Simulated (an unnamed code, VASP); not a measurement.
# TePd: VASP beside the unnamed code, part 2 of 2

Aim: how closely do two programs agree when they are given the same cell, functional and k mesh?

VASP 6.6.1 and the unnamed code.

So far: The starting structure; VASP: relaxation of cell and atoms, r2SCAN with rVV10.

**3. The unnamed code: relaxation of cell and atoms, r2SCAN with rVV10**

Level of this step: the unnamed code beside VASP: Kohn-Sham DFT, plane waves, r2SCAN with rVV10 (unnamed code).

The unnamed code runs on its default PAW (the set named soft_2) files.

The same cell, functional, mesh and smearing now go to the unnamed code, which takes its cutoff from its data sets.

Input file input.yaml:

```yaml
crystal:
  lattice:
    - [4.1521, 0.0, 0.0]
    - [-2.07605, 3.5958240791, 0.0]
    - [0.0, 0.0, 5.6719]
  atoms:
    - { symbol: Te, position: [0.3333333333, 0.6666666667, 0.25] }
    - { symbol: Te, position: [0.6666666667, 0.3333333333, 0.75] }
    - { symbol: Pd, position: [0.0, 0.0, 0.0] }
    - { symbol: Pd, position: [0.0, 0.0, 0.5] }
hamiltonian:
  xc: r2scan
  pseudopotentials: { kind: paw }
  dispersion: rvv10
kpoints:
  mp_grid: { grid: [5, 5, 4] }
scf:
  occupations: { method: fermi_dirac, width: 0.05 }
relax:
  f_tol: 0.01
  max_steps: 60
  cell: { stress_tol: 0.05 }
output:
  forces: true
  stress: true
```

Started as:

```sh
$ dft run input.yaml --threads 4 --pin off --max-ram 9216MiB --backend cpu --events-out ev --progress --plain --runs-dir out
```

Numbers of over 12 decimals in the logs are rounded to 6 here.

Output:

```text
Engine: dft, aarch64-unknown-linux-gnu
Pseudopotentials: kind: paw
Pseudopotential: Te, paw, valence charge 16, recommended cutoff 500 eV (meta_gga), Te.paw
Pseudopotential: Pd, paw, valence charge 18, recommended cutoff 500 eV (meta_gga), Pd.paw
Functional definition: r2SCAN+rVV10
  parameter k0 = 0.174
  parameter k1 = 0.065
  parameter a1 = 4.9479
  exchange = r2scan_x(k0 = k0, k1 = k1, a1 = a1)
  correlation = r2scan_c + rvv10(11.95, 0.0093)
Crystal: 4 atoms, lattice volume = 84.683 Å³
Basis set: ecut = 500 eV, 2151 PW (Γ), exchange–correlation on 144×144×192 points (64 copies of the dense FFT grid, shifted against one another)
Bands: 41, of which v1, the nominal top of the filled ones, is band 34 counted from 1 (33 counted from 0)
Symmetry: 24 space group operations
Space group: P63/mmc (ITA 194), of the structure as read, at distance tolerance 4.4e-5 Å
k-points: 15 of 100
Non-local potential: Te, projectors of the file, l = 0: 2, l = 1: 2, l = 2: 2, l = 3: 2
Non-local potential: Pd, projectors of the file, l = 0: 2, l = 1: 2, l = 2: 2, l = 3: 1
PAW form: soft (Blöchl's): semilocal exchange-correlation on the pseudo side does not see the compensation charge
rVV10 density: all electrons in the spheres
PAW frozen core: Te, regenerated for the run's functional (the file was generated under x = pbe(κ = 0.804, μ = 0.219515), c = pbe(β = 0.066725))
PAW frozen core: Pd, regenerated for the run's functional (the file was generated under x = pbe(κ = 0.804, μ = 0.219515), c = pbe(β = 0.066725))
PAW one-centre angular grid: Te, 590 points (default); XC on 160 Gauss nodes
PAW one-centre angular grid: Pd, 590 points (default); XC on 160 Gauss nodes
Initial density: superposition of atomic densities (neutral atoms: chi_scale 0, normalization atom), corrected by the library's trained network
Initial wavefunctions: pseudopotential atomic-orbital guess
Functional: x = r2scan, c = r2scan + rvv10(b = 11.95, C = 0.0093); τ floored in thin density (d = 2e-4 eV/Å³)
SCF iter   1: F=—  HF=-27955.222627 eV  |F-HF|=—  |Δ(HF+E_count)|=         —  Δρ=8.52e-3  dr2=2.64e-2  dr2_τ=1.80e-2  ethr=1.77e-3  ⟨swp⟩=6.8  Hψ=2504  notcnv=0  defer=4
preconditioner: auto → LDOS  [insulator: Δε(μ)=0.191 eV  Ē_g=9.226 eV  σ=0.050 eV  W_gap=0.67  n_scr=22 (ndim 8)  ℏωp=22.8 eV  f_vac=0.021  D(μ)=1.53/eV (n_scr^D=8)  ε∞_Penn≈7.1  β→1.0]
SCF iter   2: F=—  HF=-27955.256174 eV  |F-HF|=—  |Δ(HF+E_count)|=   3.35e-2  Δρ=1.83e-3  dr2=2.64e-3  dr2_τ=4.37e-4  ethr=3.88e-5  ⟨swp⟩=3.0  Hψ=1322  notcnv=0  defer=17
SCF iter   3: F=—  HF=-27955.256058 eV  |F-HF|=—  |Δ(HF+E_count)|=   1.16e-4  Δρ=6.34e-4  dr2=3.16e-4  dr2_τ=5.12e-5  ethr=3.88e-6  ⟨swp⟩=2.7  Hψ=1088  notcnv=0  defer=2
automatic band count: iteration 3 solves 40 bands in place of 41: the levels show a gap, and the empty bands left out lie too high to hold charge; the band table lists the bands solved (type scf.n_extra_bands for more)
SCF iter   4: F=—  HF=-27955.256005 eV  |F-HF|=—  |Δ(HF+E_count)|=   5.32e-5  Δρ=1.05e-4  dr2=6.45e-6  dr2_τ=1.67e-6  ethr=4.65e-7  ⟨swp⟩=2.1  Hψ=810  notcnv=0  defer=2
SCF iter   5: F=—  HF=-27955.256009 eV  |F-HF|=—  |Δ(HF+E_count)|=   3.45e-6  Δρ=3.04e-5  dr2=6.94e-7  dr2_τ=4.36e-8  ethr=9.48e-9  ⟨swp⟩=2.0  Hψ=1097  notcnv=0  defer=2
SCF iter   6: F=-27955.256008 eV  HF=-27955.256008 eV  |F-HF|=7.99e-9  |Δ(HF+E_count)|=   2.11e-7  Δρ=6.05e-6  dr2=3.19e-8  dr2_τ=4.87e-10  ethr=1.47e-10  ⟨swp⟩=5.0  Hψ=2233  notcnv=0
SCF 1 converged in 6 iterations: F = -27955.256008 eV  dr2 = 3.19e-8
  greatest PAW one-centre occupation: 1.003 electrons in one spin orbital (limit 2), on the Pd atom at site 3 (counted from 0), in its partial waves of l = 0
relax step   1: F+E_penalty+E_count = -27955.25600838 eV  Δ(F+E_penalty+E_count) = +0.000e0 eV  max|allowed force component| = 6.650e-18 eV/Å  Δτ_max = 0.0000 Å  P = +1.047 GPa  Ω = 84.683 Å³  (6 SCF iters, dr2 threshold 1.00e-7 eV, accepted)
[...]
relax step   2: F+E_penalty+E_count = -27955.25040575 eV  Δ(F+E_penalty+E_count) = +5.603e-3 eV  max|allowed force component| = 1.402e-17 eV/Å  Δτ_max = 0.0000 Å  P = -1.630 GPa  Ω = 86.776 Å³  energy of the carried Pulay correction = -1.443e-3 eV  (6 SCF iters, dr2 threshold 4.00e-7 eV, rejected (line search))
[...]
relax step   3: F+E_penalty+E_count = -27955.25806366 eV  Δ(F+E_penalty+E_count) = -2.055e-3 eV  max|allowed force component| = 2.313e-18 eV/Å  Δτ_max = 0.0000 Å  P = -0.016 GPa  Ω = 85.480 Å³  energy of the carried Pulay correction = -5.537e-4 eV  (7 SCF iters, accepted)
[...]
relax step   4: F+E_penalty+E_count = -27955.25863826 eV  Δ(F+E_penalty+E_count) = -5.746e-4 eV  max|allowed force component| = 2.313e-18 eV/Å  Δτ_max = 0.0000 Å  P = -0.012 GPa  Ω = 85.480 Å³  stress off target by 1.86e-2 GPa  SCF on the basis re-selected at this cell (its energy is not comparable with the rows above)  (5 SCF iters)
basis re-selected at this cell: Δ(F+E_penalty+E_count) = -5.746e-4 eV, ΔP = +0.004 GPa vs the last step (what re-selecting the basis moved, of the pressure what is left beyond the Pulay correction that the steps carried, after the strain that the cell walked since its last selection, with what the two solves' SCF thresholds leave and, on support functions, any second-order correction that the steps lacked; it is no m [...]
SCF converged after 5 iterations
Free energy (F): -27955.258638 eV
Harris-Foulkes:  -27955.258638 eV  (|F-HF|=1.46e-11)
Internal energy: -27955.245129 eV  (E = F + TS)
E sigma→0 (E₀):  -27955.251884 eV
Entropy (-TS):   -0.013509 eV (-3.377 meV/atom)
Fermi energy:    14.680017 eV
--- Per-component energies (eV) ---
  E_band       = -892.510933
  E_kinetic    = 1394.102406
  E_local      = -6571.347475  (includes V_loc(G=0)·N_el)
  E_nonlocal   = -184.006495
  E_hartree    = 3295.282092
  E_xc         = -544.343783
  E_vxc        = -688.661884  (∫ρ·V_xc dr)
  E_paw        = -16919.138508  (= ΣΔE_a)
  E_vpaw       = -1481.285736  (= ΣTr[D̂ρ^β])
  E_aug_tail   = 0.000171  (compensation charges beyond the density's cutoff)
  E_vtau       = 48.123492  (kinetic-family band-sum trace: ∫τ·v_τ [+ j·A + Jᵃ·Aᵃ] dr)
  E_ewald      = -8425.459074
  E_core_change = -0.334462  (= ΣΔE_core)
  E_smearing   = -0.013509  (= −TS)
  E_closure    = 0.000000  (closes the sum)
  Σ components = -27955.258638   (vs F -27955.258638, Δ=0.00e0)
--- Forces (eV/Å), atoms counted from 1 ---
  atom   1  Te     0.00000000    -0.00000000    -0.00000000
  atom   2  Te    -0.00000000     0.00000000     0.00000000
  atom   3  Pd     0.00000000     0.00000000     0.00000000
  atom   4  Pd     0.00000000     0.00000000     0.00000000
  max |Σ_I F_I| component: 8.67e-19 eV/Å
--- Stress (GPa, compression-positive) ---
       -0.018641       0.000000       0.000000
       -0.000000      -0.018641       0.000000
        0.000000       0.000000       0.000425
  P = ⅓ Tr σ = -0.0123 GPa (-0.123 kbar)
--- Relaxed structure (3 steps of the walk, 2 accepted, 1 SCFs on fresh bases) ---
  F+E_penalty+E_count = -27955.25863826 eV   max|allowed force component| = 2.313e-18 eV/Å   (the final SCF, on the basis selected at the relaxed cell)
  cell:  # Å, volume = 85.4800 Å³
    - [4.162015, 0.0, 0]
    - [-2.081007, 3.604410, 0]
    - [0, 0.0, 5.698054]
  atoms:
    - { symbol: Te, position: [0.333333, 0.666667, 0.250000] }
    - { symbol: Te, position: [0.666667, 0.333333, 0.750000] }
    - { symbol: Pd, position: [0, 0, 0] }
    - { symbol: Pd, position: [0, 0, 0.500000] }
```

Elapsed: 12 s, on 4 threads of Arm Neoverse V2, shared host; peak memory 0.7 GiB.

**4. Comparison**

Known differences besides the potentials themselves: VASP keeps PBE cores, the unnamed code makes them for the functional; both relaxations stop at a tolerance, which leaves soft axes loose, and VASP keeps its plane-wave basis; the data sets hold 68 valence electrons in the unnamed code (default PAW (the set named soft_2) files) and 32 in VASP; the cutoff is 500 eV in the unnamed code and 520 eV in VASP; the unnamed code adds a Pulay correction to the stress that steers its cell, VASP none. Total energies have different zeros and are not compared.

Both answers:

| quantity | unnamed code | VASP | difference |
| --- | --- | --- | --- |
| volume (Å³) | 85.48 | 85.84 | -0.42 % |
| edge a after relaxation, in the typed setting (Å) | 4.162 | 4.166 | -0.09 % |
| edge c after relaxation, in the typed setting (Å) | 5.698 | 5.711 | -0.23 % |

The walks stopped with -0.01 GPa left in the unnamed code and 0.01 GPa in VASP; each walk ends within a tolerance, so the volume difference is uncertain by about these residues over the bulk modulus, most in soft cells.

**5. What came out**

| Item | Value |
| --- | --- |
| difference in volume (relaxation of cell and atoms, r2SCAN with rVV10) | -0.42 % |

In words: The difference in volume is -0.42 % (relaxation of cell and atoms, r2SCAN with rVV10), within the 1.2 % picked in this series as the mark of a large difference, as far as the stopping tolerances let one tell. Such differences can come from data sets, numerical settings and the points named under the comparisons, not from the functional's error against experiment.

[Lines on the potential files, build, host, timing and source positions are cut from VASP's logs without a mark.]

[Logs are printed without paths, hosts, clocks, repeated set-up lines and the standing remarks that a program may print on its own settings, such as how far it seeks lower states.]

[Hosts, paths, dates, database ids (printed as entryN), source tags and the programs' standing remarks are cut or masked in the printed files.]
